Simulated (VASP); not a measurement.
# BaTiO3: the relaxed cell at several levels, part 3 of 3

Which functional gives the lattice of BaTiO3 as experiment finds it, and is a dearer one worth its cost? The start is a cell from a database of measured crystal structures.

VASP 6.6.1, plane waves and PAW; the level of theory is named at each step.

So far. Step 3 (Relaxation with LDA): It ends at 12.33 Å³/atom, -6.2 % from the start, with 0.10 GPa left. The conventional cell has a = 3.951 Å. Step 4 (Relaxation with r2SCAN): It ends at 12.88 Å³/atom, -2.0 % from the start, with 0.00 GPa left. The conventional cell has a = 4.008 Å.

### Step 5. Relaxation with PBE + D3(BJ)

This step: PBE with D3(BJ); plane waves and PAW (Ba_sv, Ti_sv, O) (VASP 6.6.1).

A dispersion term adds the long-range attraction that semilocal functionals lack. D3 with Becke-Johnson damping keeps a finite attraction at short range.

Input file INCAR:

```
SYSTEM = BaTiO3
PREC = Accurate
ENCUT = 560
EDIFF = 1E-06
NELM = 100
ISMEAR = -1
SIGMA = 0.05
LREAL = .FALSE.
ALGO = Normal
GGA = PE
IVDW = 12
NBANDS = 26
LASPH = .TRUE.
LORBIT = 11
LWAVE = .FALSE.
LCHARG = .FALSE.
KPAR = 2
IBRION = 2
NSW = 60
ISIF = 3
EDIFFG = -0.01
```

Input file POSCAR:

```
BaTiO3
1.0
    4.0354200000      0.0000000000      0.0000000000
    0.0000000000      4.0354200000      0.0000000000
    0.0000000000      0.0000000000      4.0354200000
Ba Ti O
1 1 3
Direct
    0.0000000000      0.0000000000      0.0000000000
    0.5000000000      0.5000000000      0.5000000000
    0.5000000000      0.5000000000      0.0000000000
    0.0000000000      0.5000000000      0.5000000000
    0.5000000000      0.0000000000      0.5000000000
```

Input file KPOINTS:

```
Automatic mesh
0
Gamma
7 7 7
0 0 0
```

PAW data sets: Ba_sv, Ti_sv and O (PBE family, release 64).

Launch:

```console
$ mpirun -np 2 vasp_std
```

Log:

```text
[... set-up lines as in an earlier step ...]
 entering main loop
       N       E                     dE             d eps       ncg     rms          rms(c)
[... 17 cycles as in an earlier step ...]
   1 F= -.41279794E+02 E0= -.41279794E+02  d E =-.412798E+02
[...]
N       E                     dE             d eps       ncg     rms          rms(c)
DAV:   1    -0.404069820546E+02   -0.41886E+00   -0.13761E+01  1188   0.346E+01    0.573E+00
DAV:   2    -0.399874116192E+02    0.41957E+00   -0.14159E+00  1214   0.104E+01    0.195E+00
DAV:   3    -0.399263389764E+02    0.61073E-01   -0.36226E-01  1196   0.375E+00    0.429E-01
DAV:   4    -0.399287836212E+02   -0.24446E-02   -0.69107E-02  1408   0.133E+00    0.452E-01
[...]
DAV:   9    -0.399330388340E+02   -0.15860E-04   -0.22199E-05  1224   0.376E-02    0.529E-03
DAV:  10    -0.399330400381E+02   -0.12041E-05   -0.58559E-06  1294   0.129E-02    0.964E-04
DAV:  11    -0.399330398349E+02    0.20322E-06   -0.15236E-07   592   0.296E-03
   2 F= -.41282011E+02 E0= -.41282011E+02  d E =-.221715E-02
 trial-energy change:   -0.002217  1 .order   -0.001072   -0.061123    0.058978
 step:   0.5232(harm=  0.5089)  dis= 0.00000  next Energy=   -41.295947 (dE=-0.162E-01)
[...]
N       E                     dE             d eps       ncg     rms          rms(c)
DAV:   1    -0.400817695824E+02   -0.14873E+00   -0.31163E+00  1188   0.168E+01    0.272E+00
DAV:   2    -0.399880370689E+02    0.93733E-01   -0.33795E-01  1222   0.528E+00    0.939E-01
DAV:   3    -0.399751740041E+02    0.12863E-01   -0.96455E-02  1070   0.179E+00    0.388E-01
DAV:   4    -0.399735546110E+02    0.16194E-02   -0.18637E-02  1582   0.999E-01    0.185E-01
[...]
DAV:   8    -0.399748514029E+02   -0.52759E-05   -0.58577E-05  1170   0.488E-02    0.235E-02
DAV:   9    -0.399748517134E+02   -0.31052E-06   -0.12417E-05  1146   0.305E-02    0.360E-03
DAV:  10    -0.399748523780E+02   -0.66460E-06   -0.92920E-07   686   0.677E-03
   3 F= -.41296041E+02 E0= -.41296041E+02  d E =-.162476E-01
[...]
reached required accuracy - stopping structural energy minimisation
```

The job ended after 19 s (2 MPI ranks of Intel Xeon 6975P-C (Granite Rapids), shared host; peak memory 0.42 GiB; 37 s of CPU time).

From OUTCAR (step 5):

```text
 Edisp (eV)   -1.34897

 Edisp (eV)   -1.32119

  Total      -0.00559    -0.00559    -0.00559     0.00000     0.00000     0.00000
  in kB      -0.13940    -0.13940    -0.13940     0.00000     0.00000     0.00000
  external pressure =       -0.14 kB  Pullay stress =        0.00 kB

 POSITION                                       TOTAL-FORCE (eV/Angst)
 -----------------------------------------------------------------------------------
      0.00000      0.00000      0.00000        -0.000000      0.000000      0.000000
      2.00291      2.00291      2.00291         0.000000      0.000000      0.000000
      2.00291      2.00291     -0.00000        -0.000000      0.000000      0.000000
     -0.00000      2.00291      2.00291         0.000000      0.000000      0.000000
      2.00291      0.00000      2.00291        -0.000000     -0.000000      0.000000
 -----------------------------------------------------------------------------------
    total drift:                                0.000000     -0.000000     -0.000000

  FREE ENERGIE OF THE ION-ELECTRON SYSTEM (eV)
  ---------------------------------------------------
  free  energy   TOTEN  =       -41.2960412262 eV

  energy  without entropy=      -41.2960412237  energy(sigma->0) =      -41.29604122

[... 2 parts as in an earlier step ...]

[... 2 further parts left out ...]
[key lines of the parts left out:]
E-fermi :   4.6865
```

The steps of the relaxation:

```csv
step,energy less that of the first step (eV),largest force (eV/Å),pressure (GPa),volume (Å³)
1,0.0000,0.0000,-3.54,65.72
2,-0.0022,0.0000,3.57,62.99
3,-0.0162,0.0000,-0.01,64.28
```

```csv
"conventional cell, symmetrised",before,after,change
a (Å),4.035,4.006,-0.7 %
b (Å),4.035,4.006,-0.7 %
c (Å),4.035,4.006,-0.7 %
volume (Å³/atom),13.14,12.86,-2.2 %
```

Final coordinates:

```cif
data_structure
_symmetry_space_group_name_H-M 'P 1'
_symmetry_Int_Tables_number 1
_cell_length_a 4.0058
_cell_length_b 4.0058
_cell_length_c 4.0058
_cell_angle_alpha 90.000
_cell_angle_beta 90.000
_cell_angle_gamma 90.000
_cell_volume 64.28
loop_
_atom_site_label
_atom_site_type_symbol
_atom_site_fract_x
_atom_site_fract_y
_atom_site_fract_z
_atom_site_occupancy
Ba1 Ba 0.00000 0.00000 0.00000 1
Ti2 Ti 0.50000 0.50000 0.50000 1
O3 O 0.50000 0.50000 0.00000 1
O4 O 0.00000 0.50000 0.50000 1
O5 O 0.50000 0.00000 0.50000 1
```

It ends at 12.86 Å³/atom, -2.2 % from the start, with -0.01 GPa left. The conventional cell has a = 4.006 Å. Against plain PBE, the dispersion term moves a by -0.7 %.

### Step 6. The cells as a table

This step: relaxed cells at several levels; plane waves and PAW (VASP 6.6.1).

Derived from the runs above.

Lengths are those of the conventional cell; cost is the wall time of each run, as given at its step, times its ranks, without the set-up around it. Results by level, by row:

```
       level  volume (Å³/atom)  change from the start (%)  a (Å)  cost (core minutes)
         PBE             13.12                       -0.2  4.033                0.547
         LDA             12.33                       -6.2  3.951                0.607
      r2SCAN             12.88                         -2  4.008                 1.83
PBE + D3(BJ)             12.86                       -2.2  4.006                0.633
```

### Step 7. Results

```
volume, PBE          : 13.12 Å³/atom
volume, LDA          : 12.33 Å³/atom
volume, r2SCAN       : 12.88 Å³/atom
volume, PBE + D3(BJ) : 12.86 Å³/atom
```

In words: For BaTiO3 the levels give volumes between 12.33 Å³/atom (LDA) and 13.12 Å³/atom (PBE), a spread of 6.3 %, while the cost of the finished runs spans a factor of 3.4. Against the volume of the start, a cell from experiment, PBE comes nearest (-0.2 %) and LDA lies farthest (-6.2 %); thermal expansion is in that cell alone. Within 2 % of it: PBE. The costs hold the number of ionic steps as well as the price of the functional. Adding D3(BJ) to PBE changes the volume by -2.0 % (a by -0.7 %). Within 0.02 Å all end in space group Pm-3m; the runs can't lower the symmetry of the start. Each is a single relaxation on the plane waves of the start cell, so larger changes of volume carry a basis-set error that was not tested here. Zero-point and thermal expansion are not included.

[Lines on the potential files, build, host, timing and source positions are cut from VASP's logs without a mark.]

[Logs are printed without paths, hosts, clocks, repeated set-up lines and the standing remarks that a program may print on its own settings, such as how far it seeks lower states.]

[Hosts, paths, dates, database ids (printed as entryN), source tags and the programs' standing remarks are cut or masked in the printed files.]

[A measured line is paired with the nearest computed mode of its activity, which favours agreement.]

[In band tables of VASP the shares of atoms and orbitals are scaled to a sum of 1 inside the atoms' spheres.]
